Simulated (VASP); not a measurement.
# SrAlGe (P-6m2) in VASP: single point with PBE

Aim: the single point of SrAlGe with PBE.

Program: VASP 6.6.1. These are calculated values, not measurements. Logs are shortened: lines on timing, memory, paths and dates and some standing lists are left out, and cuts for length are marked.

## 1. The crystal as given

It takes space group P-6m2 (No. 187, hexagonal). The conventional cell has a = 4.297 Å, b = 4.297 Å, c = 4.779 Å, α = 90.00°, β = 90.00°, γ = 120.00°. Sr (site symmetry -6m2) has 6 Al at 3.44 Å and 6 Ge at 3.44 Å as nearest neighbours. Al (site symmetry -6m2) is surrounded by 3 Ge at 2.48 Å. Ge (site symmetry -6m2) is surrounded by 3 Al at 2.48 Å.

The cell comes from a database or a generator and needn't be the stable form of this composition.

## 2. Single point, PBE

Input file INCAR:

```
PREC = Accurate
ENCUT = 520
EDIFF = 1E-7
ISMEAR = -1
SIGMA = 0.05
LREAL = F
LASPH = T
NELM = 100
ALGO = Fast
ISIF = 2
LWAVE = F
LCHARG = F
GGA = PE
NBANDS = 20
```

Input file KPOINTS:

```
regular mesh
0
Gamma
  6 6 5
```

Input file POSCAR:

```
SrAlGe
1.0
    4.2965190000      0.0000000000      0.0000000000
   -2.1482600000      3.7208950000      0.0000000000
    0.0000000000      0.0000000000      4.7790220000
Sr Al Ge
1 1 1
Direct
    0.0000000000      0.0000000000      0.0000000000
    0.6666666667      0.3333333333      0.5000000000
    0.3333333333      0.6666666667      0.5000000000
```

Potentials or basis: VASP PAW PBE potentials, release 64 (Sr_sv, Al, Ge_d).

The run is started by

```bash
> cat potpaw_PBE.64/Sr_sv/POTCAR potpaw_PBE.64/Al/POTCAR potpaw_PBE.64/Ge_d/POTCAR > POTCAR
> mpirun -np 1 vasp_std > vasp.out
```

OUTCAR:

```text
PREC = Accurate
   ENCUT = 520
   EDIFF = 1E-7
   ISMEAR = -1
   LREAL = F
   LASPH = T
   NELM = 100
   ISIF = 2
   GGA = PE

 ion  position               nearest neighbor table
   1  0.000  0.000  0.000-   2 3.44   2 3.44   3 3.44   3 3.44   2 3.44   3 3.44   2 3.44   3 3.44
                             2 3.44   2 3.44   3 3.44   3 3.44
   2  0.667  0.333  0.500-   3 2.48   3 2.48   3 2.48   1 3.44   1 3.44   1 3.44   1 3.44   1 3.44
                             1 3.44
   3  0.333  0.667  0.500-   2 2.48   2 2.48   2 2.48   1 3.44   1 3.44   1 3.44   1 3.44   1 3.44
                             1 3.44

  LATTYP: Found a hexagonal cell.
 ALAT       =     4.2965190000
 C/A-ratio  =     1.1123009115

  Lattice vectors:

 A1 = (   4.2965190000,   0.0000000000,   0.0000000000)
 A2 = (  -2.1482600000,   3.7208950000,   0.0000000000)
 A3 = (   0.0000000000,   0.0000000000,   4.7790220000)

Analysis of symmetry for initial positions (statically):
=====================================================================
 Subroutine PRICEL returns:
 Original cell was already a primitive cell.

 Routine SETGRP: Setting up the symmetry group for a
 hexagonal supercell.

 Subroutine GETGRP returns: Found 12 space group operations
 (whereof 12 operations were pure point group operations)
 out of a pool of 24 trial point group operations.

The static configuration has the point symmetry D_3h.

Analysis of symmetry for dynamics (positions and initial velocities):
=====================================================================
 Subroutine PRICEL returns:
 Original cell was already a primitive cell.

 Routine SETGRP: Setting up the symmetry group for a
 hexagonal supercell.

 Subroutine GETGRP returns: Found 12 space group operations
 (whereof 12 operations were pure point group operations)
 out of a pool of 24 trial point group operations.

The dynamic configuration has the point symmetry D_3h.

 Subroutine INISYM returns: Found 12 space group operations
 (whereof 12 operations are pure point group operations),
 and found     1 'primitive' translations

----------------------------------------------------------------------------------------

                                     Primitive cell

  volume of cell :      76.4017

  direct lattice vectors                    reciprocal lattice vectors
     4.296519000  0.000000000  0.000000000     0.232746556  0.134376304  0.000000000
    -2.148260000  3.720895000  0.000000000     0.000000000  0.268752545  0.000000000
     0.000000000  0.000000000  4.779022000     0.000000000  0.000000000  0.209247834

  length of vectors
     4.296519000  4.296519595  4.779022000     0.268752582  0.268752545  0.209247834

  position of ions in fractional coordinates (direct lattice)
     0.000000000  0.000000000  0.000000000
     0.666666667  0.333333333  0.500000000
     0.333333333  0.666666667  0.500000000

  ion indices of the primitive-cell ions
   primitive index   ion index
                 1           1
                 2           2
                 3           3

----------------------------------------------------------------------------------------

 KPOINTS: regular mesh

Automatic generation of k-mesh.
 Grid dimensions read from file:
 generate k-points for:    6    6    5

 Generating k-lattice:

  Cartesian coordinates                     Fractional coordinates (reciprocal lattice)
     0.038791093  0.022396051  0.000000000     0.166666667 -0.000000000  0.000000000
     0.000000000  0.044792091  0.000000000     0.000000000  0.166666667  0.000000000
     0.000000000  0.000000000  0.041849567     0.000000000  0.000000000  0.200000000

  Length of vectors
     0.044792097  0.044792091  0.041849567

  Shift w.r.t. Gamma in fractional coordinates (k-lattice)
     0.000000000  0.000000000  0.000000000

 Subroutine IBZKPT returns following result:
 ===========================================

 Found     21 irreducible k-points:

 Following reciprocal coordinates:
            Coordinates               Weight
  0.000000  0.000000  0.000000      1.000000
  0.166667  0.000000  0.000000      6.000000
  0.333333  0.000000  0.000000      6.000000
  0.500000  0.000000  0.000000      3.000000
  0.166667  0.166667  0.000000      6.000000
  0.333333  0.166667  0.000000     12.000000
[... 13 lines left out ...]
  0.333333  0.166667  0.400000     24.000000
  0.333333  0.333333  0.400000      4.000000
   k-points           NKPTS =     21   k-points in BZ     NKDIM =     21   number of bands    NBANDS=     20
   number of dos      NEDOS =    301   number of ions     NIONS =      3
   total plane-waves  NPLWV =  36864
   dimension x,y,z NGX =    32 NGY =   32 NGZ =   36
   dimension x,y,z NGXF=    64 NGYF=   64 NGZF=   72
   ions per type =               1   1   1
   NGX,Y,Z   is equivalent  to a cutoff of  12.38, 12.38, 12.52 a.u.
   NGXF,Y,Z  is equivalent  to a cutoff of  24.76, 24.76, 25.05 a.u.
 SYSTEM =  unknown system
   PREC   = accura    normal or accurate (medium, high low for compatibility)
   ISTART =      0    job   : 0-new  1-cont  2-samecut
   ICHARG =      2    charge: 1-file 2-atom 10-const
   ISPIN  =      1    spin polarized calculation?
   LNONCOLLINEAR =      F non collinear calculations
   LSORBIT =      F    spin-orbit coupling
   LASPH  =      T    aspherical Exc in radial PAW
   ENCUT  =  520.0 eV  38.22 Ry    6.18 a.u.   7.99  7.99  8.89*2*pi/ulx,y,z
   NELM   =    100;   NELMIN=  2; NELMDL= -5     # of ELM steps
   EDIFF  = 0.1E-06   stopping-criterion for ELM
   LREAL  =      F    real-space projection
   EDIFFG = 0.1E-05   stopping-criterion for IOM
   NSW    =      0    number of steps for IOM
   IBRION =     -1    ionic relax: 0-MD 1-quasi-New 2-CG
   NFREE  =      0    steps in history (QN), initial steepest desc. (CG)
   ISIF   =      2    stress and relaxation
   ISYM   =      2    0-nonsym 1-usesym 2-fastsym
   POTIM  = 0.5000    time-step for ionic-motion
   TEBEG  =    0.0;   TEEND  =   0.0 temperature during run
   PSTRESS=    0.0 pullay stress
   NELECT =      27.0000    total number of electrons
   NUPDOWN=      -1.0000    fix difference up-down
   EMIN   =  10.00;   EMAX   =-10.00  energy-range for DOS
   EFERMI =   0.00;   METHOD = LEGACY
   ISMEAR =    -1;   SIGMA  =   0.05  broadening in eV -4-tet -1-fermi 0-gaus
   EFERMI_NEDOS =   21; number of points for ismear=-14 and -15
   IALGO  =     68    algorithm
   IMIX   =      4    mixing-type and parameters
     AMIX     =   0.40;   BMIX     =  1.00
     AMIX_MAG =   1.60;   BMIX_MAG =  1.00
  volume/ion in A,a.u.               =      25.47       171.86
  Fermi-wavevector in a.u.,A,eV,Ry     =   1.157431  2.187227 18.226990  1.339646
  Thomas-Fermi vector in A             =   2.294042
   LORBIT       =      0    0 simple, 1 ext, 2 COOP (PROOUT), +10 PAW based schemes
   GGA     = PE    functional components
   LHFCALC =     F    Hartree Fock is set to
   AEXX    =    0.0000 exact exchange contribution
   IVDW    =     0    specifies the selected vdW correction
   LEPSILON=     F    determine dielectric tensor
   LRPA    =     F    only Hartree local field effects (RPA)
 non-spin polarized calculation
 RMM-DIIS sequential band-by-band and
  energy-cutoff  :      520.00
  volume of cell :       76.40
 maximum number of plane-waves:      2082
 NGX is ok and might be reduce to    32
   NGX = 15   NGY = 15   NGZ = 17

 number of electron      26.9999997 magnetization

 Free energy of the ion-electron system (eV)
  ---------------------------------------------------
  ext. energy  EPLUGINS =         0.00000000
  ---------------------------------------------------
  free energy    TOTEN  =       -11.30368223 eV

  energy without entropy =      -11.28541814  energy(sigma->0) =      -11.29455019

 E-fermi :   4.4093     XC(G=0):  -9.3942

 val. band max:        4.3964647796   @ k =   0.3333   0.1667   0.2000
 cond. band min:       4.4249709012   @ k =   0.1667   0.0000   0.0000
 fundamental gap:      0.0285061216
 Fermi energy:         4.4092890539

 k-point     1 :       0.0000    0.0000    0.0000
  band No.  band energies     occupation
      1     -31.0398      2.00000
      2     -19.8535      2.00000
      3     -19.8535      2.00000
      4     -19.8302      2.00000
      5     -19.8217      2.00000
      6     -19.8217      2.00000
[... 12 lines left out ...]
     19       8.6208      0.00000
     20       8.9359      0.00000

 k-point     2 :       0.1667    0.0000    0.0000
  band No.  band energies     occupation
      1     -31.0374      2.00000
      2     -19.8536      2.00000
      3     -19.8527      2.00000
      4     -19.8296      2.00000
      5     -19.8221      2.00000
      6     -19.8218      2.00000
[... 12 lines left out ...]
     19       8.2805      0.00000
     20       8.6884      0.00000

 k-point     3 :       0.3333    0.0000    0.0000
  band No.  band energies     occupation
      1     -31.0326      2.00000
      2     -19.8539      2.00000
      3     -19.8509      2.00000
      4     -19.8284      2.00000
      5     -19.8230      2.00000
      6     -19.8220      2.00000
[... 12 lines left out ...]
     19       8.8091      0.00000
     20       9.9223      0.00000

 k-point     4 :       0.5000    0.0000    0.0000
  band No.  band energies     occupation
      1     -31.0301      2.00000
      2     -19.8541      2.00000
      3     -19.8500      2.00000
      4     -19.8278      2.00000
      5     -19.8234      2.00000
      6     -19.8220      2.00000
[... 360 lines left out ...]
 k-point    20 :       0.3333    0.1667    0.4000
  band No.  band energies     occupation
      1     -31.0291      2.00000
      2     -19.8535      2.00000
      3     -19.8507      2.00000
      4     -19.8272      2.00000
      5     -19.8230      2.00000
      6     -19.8224      2.00000
[... 12 lines left out ...]
     19       9.7082      0.00000
     20      10.2579      0.00000

 k-point    21 :       0.3333    0.3333    0.4000
  band No.  band energies     occupation
      1     -31.0279      2.00000
      2     -19.8523      2.00000
      3     -19.8515      2.00000
      4     -19.8270      2.00000
      5     -19.8232      2.00000
      6     -19.8225      2.00000
[... 12 lines left out ...]
     19       9.4339      0.00000
     20       9.5193      0.00000

------------------------ aborting loop because EDIFF is reached ----------------------------------------

  FORCE on cell =-STRESS in cart. coord.  units (eV):
  Direction    XX          YY          ZZ          XY          YZ          ZX
  --------------------------------------------------------------------------------------
  -------------------------------------------------------------------------------------
  Total        0.5884962      0.5884963     -0.0735744     -0.0000001      0.0000000      0.0000000
  in kB       12.3410207     12.3410233     -1.5428873     -0.0000017      0.0000000      0.0000000
  external PRESSURE =       7.7130522 kB  Pullay stress =       0.0000000 kB

 VOLUME and BASIS-vectors are now :
 -----------------------------------------------------------------------------
  energy-cutoff  :      520.00
  volume of cell :       76.40
      direct lattice vectors                 reciprocal lattice vectors
     4.296519000  0.000000000  0.000000000     0.232746556  0.134376304  0.000000000
    -2.148260000  3.720895000  0.000000000     0.000000000  0.268752545  0.000000000
     0.000000000  0.000000000  4.779022000     0.000000000  0.000000000  0.209247834

 POSITION                                       TOTAL-FORCE (eV/Angst)
 -----------------------------------------------------------------------------------
      0.00000      0.00000      0.00000         0.000000     -0.000000      0.000000
      2.14826      1.24030      2.38951         0.000000     -0.000000      0.000000
     -0.00000      2.48060      2.38951        -0.000000      0.000000      0.000000
 -----------------------------------------------------------------------------------
    total drift:                                0.000008      0.000003     -0.000000

  FREE ENERGIE OF THE ION-ELECTRON SYSTEM (eV)
  ---------------------------------------------------
  free  energy   TOTEN  =       -11.3036822265 eV

  energy  without entropy=      -11.2854181440  energy(sigma->0) =      -11.29455019
```

Run time: 63 s. Hardware: 1 thread of Intel Xeon 6975P-C (Granite Rapids), shared host; peak memory 0.2 GiB.

Results:

```yaml
Free_energy: -11.3037 eV
Pressure: 0.8 GPa
Band_gap_on_the_k_mesh: none (metal or under the smearing width)
```

Stress tensor (GPa, compression positive):
```
 1.23  0.00  0.00
 0.00  1.23  0.00
 0.00  0.00 -0.15
```
